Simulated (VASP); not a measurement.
# InPt (R-3m) in VASP: a series of runs

Runs on InPt. Level: PBEsol. Tasks: single point.

All numbers are computed with VASP 6.6.1; they aren't measurements. Logs are shortened: lines on timing, memory, paths and dates and some standing lists are left out, and cuts for length are marked.

## 1. The cell of the first run

It takes space group R-3m (No. 166, trigonal). The conventional cell has a = 3.165 Å, b = 3.165 Å, c = 12.986 Å, α = 90.00°, β = 90.00°, γ = 120.00°. Within 3.7 Å of In (site symmetry -3m) lie 6 Pt at 2.83 Å and 6 In at 3.16 Å. Pt (site symmetry -3m) has 6 In at 2.83 Å and 6 Pt at 3.16 Å within 3.7 Å.

## 2. Single point, PBEsol

The input, INCAR:

```
  ALGO = Normal
  EDIFF = 1E-6
  ENCUT = 500
  GGA = PS
  GGA_COMPAT = F
  ISIF = 2
  ISMEAR = 0
  LASPH = T
  LCHARG = F
  LREAL = F
  LWAVE = F
  NBANDS = 18
  NELM = 120
  PREC = Accurate
  SIGMA = 0.15
```

The input, KPOINTS:

```
k-points
0
Gamma
  21 21 21
```

The input, POSCAR:

```
InPt
1.0
    1.5824430615      0.9136239275      4.3286344515
   -1.5824430615      0.9136239275      4.3286344515
    0.0000000000     -1.8272478551      4.3286344515
In Pt
1 1
Direct
    0.5000000000      0.5000000000      0.5000000000
    0.0000000000      0.0000000000      0.0000000000
```

Potentials or basis: VASP PAW PBE potentials, release 64 (In_d, Pt).

Started as:

```sh
$ cat potpaw_PBE.64/In_d/POTCAR potpaw_PBE.64/Pt/POTCAR > POTCAR
$ mpirun -np 1 vasp_std > vasp.out
```

OUTCAR:

```text
EDIFF = 1E-6
   ENCUT = 500
   GGA = PS
   ISIF = 2
   ISMEAR = 0
   LASPH = T
   LREAL = F
   NELM = 120
   PREC = Accurate

 ion  position               nearest neighbor table
   1  0.500  0.500  0.500-   2 2.83   2 2.83   2 2.83   2 2.83   2 2.83   2 2.83
   2  0.000  0.000  0.000-   1 2.83   1 2.83   1 2.83   1 2.83   1 2.83   1 2.83

  LATTYP: Found a trigonal (rhomboedric) cell.
 ALAT       =     4.6985009246
 COS(alpha) =     0.7731349751

  Lattice vectors:

 A1 = (   1.5824430615,   0.9136239275,   4.3286344515)
 A2 = (  -1.5824430615,   0.9136239275,   4.3286344515)
 A3 = (   0.0000000000,  -1.8272478551,   4.3286344515)

Analysis of symmetry for initial positions (statically):
=====================================================================
 Subroutine PRICEL returns:
 Original cell was already a primitive cell.

 Routine SETGRP: Setting up the symmetry group for a
 trigonal (rhombohedral) supercell.

 Subroutine GETGRP returns: Found 12 space group operations
 (whereof 12 operations were pure point group operations)
 out of a pool of 12 trial point group operations.

The static configuration has the point symmetry D_3d.

Analysis of symmetry for dynamics (positions and initial velocities):
=====================================================================
 Subroutine PRICEL returns:
 Original cell was already a primitive cell.

 Routine SETGRP: Setting up the symmetry group for a
 trigonal (rhombohedral) supercell.

 Subroutine GETGRP returns: Found 12 space group operations
 (whereof 12 operations were pure point group operations)
 out of a pool of 12 trial point group operations.

The dynamic configuration has the point symmetry D_3d.

 Subroutine INISYM returns: Found 12 space group operations
 (whereof 12 operations are pure point group operations),
 and found     1 'primitive' translations

----------------------------------------------------------------------------------------

                                     Primitive cell

  volume of cell :      37.5489

  direct lattice vectors                    reciprocal lattice vectors
     1.582443062  0.913623927  4.328634452     0.315967135  0.182423710  0.077006580
    -1.582443062  0.913623927  4.328634452    -0.315967135  0.182423710  0.077006580
[... 79 lines left out ...]
   ISPIN  =      1    spin polarized calculation?
   LNONCOLLINEAR =      F non collinear calculations
   LSORBIT =      F    spin-orbit coupling
   LASPH  =      T    aspherical Exc in radial PAW
   ENCUT  =  500.0 eV  36.75 Ry    6.06 a.u.   8.57  8.57  8.57*2*pi/ulx,y,z
   NELM   =    120;   NELMIN=  2; NELMDL= -5     # of ELM steps
   EDIFF  = 0.1E-05   stopping-criterion for ELM
   LREAL  =      F    real-space projection
   EDIFFG = 0.1E-04   stopping-criterion for IOM
   NSW    =      0    number of steps for IOM
   IBRION =     -1    ionic relax: 0-MD 1-quasi-New 2-CG
   NFREE  =      0    steps in history (QN), initial steepest desc. (CG)
   ISIF   =      2    stress and relaxation
   ISYM   =      2    0-nonsym 1-usesym 2-fastsym
   POTIM  = 0.5000    time-step for ionic-motion
   TEBEG  =    0.0;   TEEND  =   0.0 temperature during run
   PSTRESS=    0.0 pullay stress
   NELECT =      23.0000    total number of electrons
   NUPDOWN=      -1.0000    fix difference up-down
   EMIN   =  10.00;   EMAX   =-10.00  energy-range for DOS
   EFERMI =   0.00;   METHOD = LEGACY
   ISMEAR =     0;   SIGMA  =   0.15  broadening in eV -4-tet -1-fermi 0-gaus
   EFERMI_NEDOS =   21; number of points for ismear=-14 and -15
   IALGO  =     38    algorithm
   IMIX   =      4    mixing-type and parameters
     AMIX     =   0.40;   BMIX     =  1.00
     AMIX_MAG =   1.60;   BMIX_MAG =  1.00
  volume/ion in A,a.u.               =      18.77       126.70
  Fermi-wavevector in a.u.,A,eV,Ry     =   1.390331  2.627345 26.300337  1.933020
  Thomas-Fermi vector in A             =   2.514276
   LORBIT       =      0    0 simple, 1 ext, 2 COOP (PROOUT), +10 PAW based schemes
   GGA     = PS    functional components
   LHFCALC =     F    Hartree Fock is set to
   AEXX    =    0.0000 exact exchange contribution
   IVDW    =     0    specifies the selected vdW correction
   LEPSILON=     F    determine dielectric tensor
   LRPA    =     F    only Hartree local field effects (RPA)
 non-spin polarized calculation
 Gauss-broadening in eV      SIGMA  =   0.15
  energy-cutoff  :      500.00
  volume of cell :       37.55
 maximum number of plane-waves:       969
   NGX = 17   NGY = 17   NGZ = 17

 number of electron      22.9999999 magnetization

 Free energy of the ion-electron system (eV)
  ---------------------------------------------------
  ext. energy  EPLUGINS =         0.00000000
  ---------------------------------------------------
  free energy    TOTEN  =       -10.45019577 eV

  energy without entropy =      -10.44281368  energy(sigma->0) =      -10.44650472

 E-fermi :   9.7059     XC(G=0): -12.1835

 val. band max:        9.7017482903   @ k =  -0.3333   0.2381   0.1429
 cond. band min:       9.7059701037   @ k =  -0.3333   0.3333   0.0476
 fundamental gap:      0.0042218134
 Fermi energy:         9.7059230867

 k-point     1 :       0.0000    0.0000    0.0000
  band No.  band energies     occupation
      1      -4.9967      2.00000
      2      -4.9689      2.00000
      3      -4.9689      2.00000
      4      -4.6531      2.00000
      5      -4.6531      2.00000
      6      -0.7778      2.00000
[... 481 lines left out ...]
      5      -4.5406      2.00000
      6       2.8447      2.00000
[... 10 lines left out ...]
     17      19.8756      0.00000
     18      20.4275      0.00000

 [... further k-points ...]

------------------------ aborting loop because EDIFF is reached ----------------------------------------

  FORCE on cell =-STRESS in cart. coord.  units (eV):
  Direction    XX          YY          ZZ          XY          YZ          ZX
  --------------------------------------------------------------------------------------
  -------------------------------------------------------------------------------------
  Total       -1.4872142     -1.4872142     -1.7458726      0.0000000      0.0000000      0.0000000
  in kB      -63.4580021    -63.4580021    -74.4947084      0.0000000      0.0000000      0.0000000
  external PRESSURE =     -67.1369042 kB  Pullay stress =       0.0000000 kB

 VOLUME and BASIS-vectors are now :
 -----------------------------------------------------------------------------
  energy-cutoff  :      500.00
  volume of cell :       37.55
      direct lattice vectors                 reciprocal lattice vectors
     1.582443062  0.913623927  4.328634452     0.315967135  0.182423710  0.077006580
    -1.582443062  0.913623927  4.328634452    -0.315967135  0.182423710  0.077006580
     0.000000000 -1.827247855  4.328634452     0.000000000 -0.364847421  0.077006580

 POSITION                                       TOTAL-FORCE (eV/Angst)
 -----------------------------------------------------------------------------------
      0.00000     -0.00000      6.49295         0.000000      0.000000     -0.000000
      0.00000      0.00000      0.00000        -0.000000     -0.000000      0.000000
 -----------------------------------------------------------------------------------
    total drift:                                0.000000     -0.000000      0.000000

  FREE ENERGIE OF THE ION-ELECTRON SYSTEM (eV)
  ---------------------------------------------------
  free  energy   TOTEN  =       -10.4501957671 eV

  energy  without entropy=      -10.4428136809  energy(sigma->0) =      -10.44650472
```

OSZICAR:

```text
N       E                     dE             d eps       ncg     rms          rms(c)
DAV:   1     0.162841578998E+03    0.16284E+03   -0.11026E+04 33258   0.160E+03
DAV:   2    -0.585167126427E+00   -0.16343E+03   -0.15646E+03 33100   0.362E+02
DAV:   3    -0.106142429701E+02   -0.10029E+02   -0.98614E+01 37306   0.910E+01
DAV:   4    -0.108263216188E+02   -0.21208E+00   -0.21186E+00 38970   0.122E+01
DAV:   5    -0.108341464344E+02   -0.78248E-02   -0.78242E-02 42812   0.234E+00    0.775E+00
DAV:   6    -0.105182051146E+02    0.31594E+00   -0.14616E+00 34766   0.946E+00    0.358E+00
DAV:   7    -0.104650570581E+02    0.53148E-01   -0.16257E-01 43758   0.537E+00    0.199E+00
DAV:   8    -0.104510756319E+02    0.13981E-01   -0.34911E-02 42576   0.178E+00    0.454E-01
DAV:   9    -0.104502167205E+02    0.85891E-03   -0.24314E-03 41650   0.807E-01    0.948E-02
DAV:  10    -0.104501974198E+02    0.19301E-04   -0.14041E-04 44496   0.109E-01    0.348E-02
DAV:  11    -0.104501955255E+02    0.18942E-05   -0.16152E-05 41094   0.435E-02    0.806E-03
DAV:  12    -0.104501957671E+02   -0.24155E-06   -0.88248E-07 20540   0.882E-03
   1 F= -.10450196E+02 E0= -.10446505E+02  d E =-.738209E-02
```

Wall time 21 min (1 thread of Oxide Virtual Turin-like, shared host); peak memory 0.67 GiB.

Results:

| Item | Value |
| --- | --- |
| Free energy | -10.4502 eV |
| Pressure | -6.7 GPa |
| Band gap on the k mesh | zero (an odd number of electrons rules out a gap without spin polarisation) |

Caveat: the cell stands under tension; the PAW data sets were made with another functional, which shifts forces and pressure a little; spin-orbit coupling is left out, which moves the levels of the heavy elements.

## 3. Single point, PBEsol

The input, INCAR:

```
SYSTEM = InPt
PREC = Accurate
ENCUT = 500
EDIFF = 1E-6
ISMEAR = 0
SIGMA = 0.15
LREAL = .FALSE.
LASPH = .TRUE.
NELM = 120
ALGO = Normal
ISIF = 2
LWAVE = .FALSE.
LCHARG = .FALSE.
GGA = PS
NBANDS = 18
GGA_COMPAT = .FALSE.
```

The input, KPOINTS:

```
regular mesh
0
G
  18 18 18
  0 0 0
```

POSCAR is that of step 2.

Potentials or basis: VASP PAW PBE potentials, release 64 (In_d, Pt).

Started as:

```sh
$ cat potpaw_PBE.64/In_d/POTCAR potpaw_PBE.64/Pt/POTCAR > POTCAR
$ mpirun -np 1 vasp_std > vasp.out
```

OUTCAR:

```text
SYSTEM = InPt
   PREC = Accurate
   ENCUT = 500
   EDIFF = 1E-6
   ISMEAR = 0
   LREAL = .FALSE.
   LASPH = .TRUE.
   NELM = 120
   ISIF = 2
   GGA = PS

 ion  position               nearest neighbor table
   1  0.500  0.500  0.500-   2 2.83   2 2.83   2 2.83   2 2.83   2 2.83   2 2.83
   2  0.000  0.000  0.000-   1 2.83   1 2.83   1 2.83   1 2.83   1 2.83   1 2.83

  LATTYP: Found a trigonal (rhomboedric) cell.
 ALAT       =     4.6985009246
 COS(alpha) =     0.7731349751

  Lattice vectors:

 A1 = (   1.5824430615,   0.9136239275,   4.3286344515)
 A2 = (  -1.5824430615,   0.9136239275,   4.3286344515)
 A3 = (   0.0000000000,  -1.8272478551,   4.3286344515)

Analysis of symmetry for initial positions (statically):
=====================================================================
 Subroutine PRICEL returns:
 Original cell was already a primitive cell.

 Routine SETGRP: Setting up the symmetry group for a
 trigonal (rhombohedral) supercell.

 Subroutine GETGRP returns: Found 12 space group operations
 (whereof 12 operations were pure point group operations)
 out of a pool of 12 trial point group operations.

The static configuration has the point symmetry D_3d.
[... 159 lines left out ...]
  energy without entropy =      -10.44153835  energy(sigma->0) =      -10.44554893

 E-fermi :   9.7100     XC(G=0): -12.1835

 val. band max:        9.7072075841   @ k =  -0.2222   0.3333   0.1667
 cond. band min:       9.7126807599   @ k =  -0.3333   0.1667   0.1667
 fundamental gap:      0.0054731758
 Fermi energy:         9.7099746444

 k-point     1 :       0.0000    0.0000    0.0000
  band No.  band energies     occupation
      1      -4.9947      2.00000
      2      -4.9661      2.00000
      3      -4.9661      2.00000
      4      -4.6509      2.00000
      5      -4.6509      2.00000
      6      -0.7771      2.00000
[... 481 lines left out ...]
      5      -4.6647      2.00000
      6       0.7054      2.00000
[... 10 lines left out ...]
     17      20.9112      0.00000
     18      21.8252      0.00000

 [... further k-points ...]

------------------------ aborting loop because EDIFF is reached ----------------------------------------

  FORCE on cell =-STRESS in cart. coord.  units (eV):
  Direction    XX          YY          ZZ          XY          YZ          ZX
  --------------------------------------------------------------------------------------
  -------------------------------------------------------------------------------------
  Total       -1.4970212     -1.4970212     -1.7260412      0.0000000      0.0000000      0.0000000
  in kB      -63.8764559    -63.8764559    -73.6485193      0.0000000      0.0000000      0.0000000
  external PRESSURE =     -67.1338104 kB  Pullay stress =       0.0000000 kB

 VOLUME and BASIS-vectors are now :
 -----------------------------------------------------------------------------
  energy-cutoff  :      500.00
  volume of cell :       37.55
      direct lattice vectors                 reciprocal lattice vectors
     1.582443062  0.913623927  4.328634452     0.315967135  0.182423710  0.077006580
    -1.582443062  0.913623927  4.328634452    -0.315967135  0.182423710  0.077006580
     0.000000000 -1.827247855  4.328634452     0.000000000 -0.364847421  0.077006580

 POSITION                                       TOTAL-FORCE (eV/Angst)
 -----------------------------------------------------------------------------------
      0.00000     -0.00000      6.49295         0.000000      0.000000     -0.000000
      0.00000      0.00000      0.00000        -0.000000     -0.000000      0.000000
 -----------------------------------------------------------------------------------
    total drift:                                0.000000     -0.000000      0.000000

  FREE ENERGIE OF THE ION-ELECTRON SYSTEM (eV)
  ---------------------------------------------------
  free  energy   TOTEN  =       -10.4495595110 eV

  energy  without entropy=      -10.4415383477  energy(sigma->0) =      -10.44554893
```

stdout:

```text
POSCAR found type information on POSCAR InPt
 POSCAR found :  2 types and       2 ions
 scaLAPACK will be used
 -----------------------------------------------------------------------------
|                                                                             |
|                                                                             |
|     You enforced a specific xc type in the INCAR file but a different       |
|     I HOPE YOU KNOW WHAT YOU ARE DOING!                                     |
|                                                                             |
 -----------------------------------------------------------------------------

 LDA part: xc-table for (Slater+PW92), standard interpolation
 POSCAR, INCAR and KPOINTS ok, starting setup
 FFT: planning ... GRIDC
 FFT: planning ... GRID_SOFT
 FFT: planning ... GRID
 WAVECAR not read
 entering main loop
```

Run time: 13 min. Hardware: 1 thread of Oxide Virtual Turin-like, shared host; peak memory 0.48 GiB.

Results:

```yaml
Free_energy: -10.4496 eV
Pressure: -6.7 GPa
Band_gap_on_the_k_mesh: zero (an odd number of electrons rules out a gap without spin polarisation)
```

Levels at points of the mesh, in eV from the Fermi level:
| k point | band 9 | band 10 | band 11 | band 12 | band 13 | band 14 | band 15 | band 16 |
| --- | --- | --- | --- | --- | --- | --- | --- | --- |
| (0.00, 0.00, 0.00) | -2.81 | -2.00 | -2.00 | -1.31 | 2.97 | 10.33 | 10.33 | 11.26 |
| (0.50, 0.00, 0.00) | -3.72 | -2.84 | -0.93 | 0.38 | 3.31 | 4.62 | 8.26 | 8.93 |
| (0.50, 0.50, 0.00) | -2.69 | -2.26 | -0.91 | -0.53 | 0.83 | 3.44 | 5.13 | 9.85 |
| (0.50, 0.50, 0.50) | -2.98 | -2.98 | -2.17 | -2.17 | 10.91 | 11.56 | 12.16 | 12.16 |

Caveat: the cell stands under tension; the PAW data sets were made with another functional, which shifts forces and pressure a little; spin-orbit coupling is left out, which moves the levels of the heavy elements.
